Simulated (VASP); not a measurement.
Input of a VASP 6.6.1 run:

Contents of INCAR:

```
SYSTEM = TiHg
PREC     = Accurate       ! precision mode
ENCUT    = 600            ! plane-wave cutoff, eV
EDIFF    = 1E-6           ! SCF threshold, eV
ISMEAR   = -1             ! smearing method
SIGMA    = 0.05           ! smearing width, eV
LREAL    = .FALSE.        ! projectors in reciprocal space
LASPH    = .TRUE.         ! aspherical terms in the spheres
NELM     = 100            ! most SCF steps
ALGO     = Normal         ! electronic algorithm
ISIF     = 3              ! what is computed and relaxed
LWAVE    = .FALSE.        ! write WAVECAR
LCHARG   = .FALSE.        ! write CHGCAR
GGA      = PS             ! functional
IBRION   = 2              ! ionic algorithm
NSW      = 100            ! ionic steps
EDIFFG   = -0.01          ! ionic threshold
```

File KPOINTS:

```
Automatic mesh
0
G
  7 7 6
  0 0 0
```

The input POSCAR:

```
TiHg
1.0
    3.0090000000      0.0000000000      0.0000000000
    0.0000000000      3.0090000000      0.0000000000
    0.0000000000      0.0000000000      4.0410000000
Ti Hg
1 1
Direct
    0.5006314400      0.4758210900      0.4990103800
    0.0075618300      0.0052911500      0.0004943800
```

Potentials or basis: VASP PAW PBE potentials, release 64 (Ti_sv, Hg).

Launch:

```sh
$ cat potpaw_PBE.64/Ti_sv/POTCAR potpaw_PBE.64/Hg/POTCAR > POTCAR
$ mpirun -np 1 vasp_std > vasp.out
```

**Question.** What does it give for the relaxed cell?

**Answer.** a = 2.974 Å, b = 2.974 Å, c = 4.054 Å, α = 90.01°, β = 90.00°, γ = 89.98°.

**Question.** Predict the space group after relaxing (to 0.05 Å).

**Answer.** P4/mmm (No. 123).

**Question.** Estimate the band gap on the k mesh.

**Answer.** Zero (band 12 reaches 6.99 eV, above the bottom of band 13 at 6.08 eV).

**Question.** What does it give for the relaxed volume?

**Answer.** 17.93 Å³/atom.

Stress tensor (GPa, compression positive):
```
-0.04 -0.04  0.00
-0.04 -0.04 -0.01
 0.00 -0.01  0.06
```

Caveat: the PAW data sets were made with another functional, which shifts forces and pressure a little; spin-orbit coupling is left out, which moves the levels of the heavy elements.

The PBEsol cell relaxation behind this (2 atoms in its input) took 2.4 min (wall time) on one MPI rank of Intel Xeon 6975P-C (Granite Rapids). The host was shared with other jobs, which can slow a run.
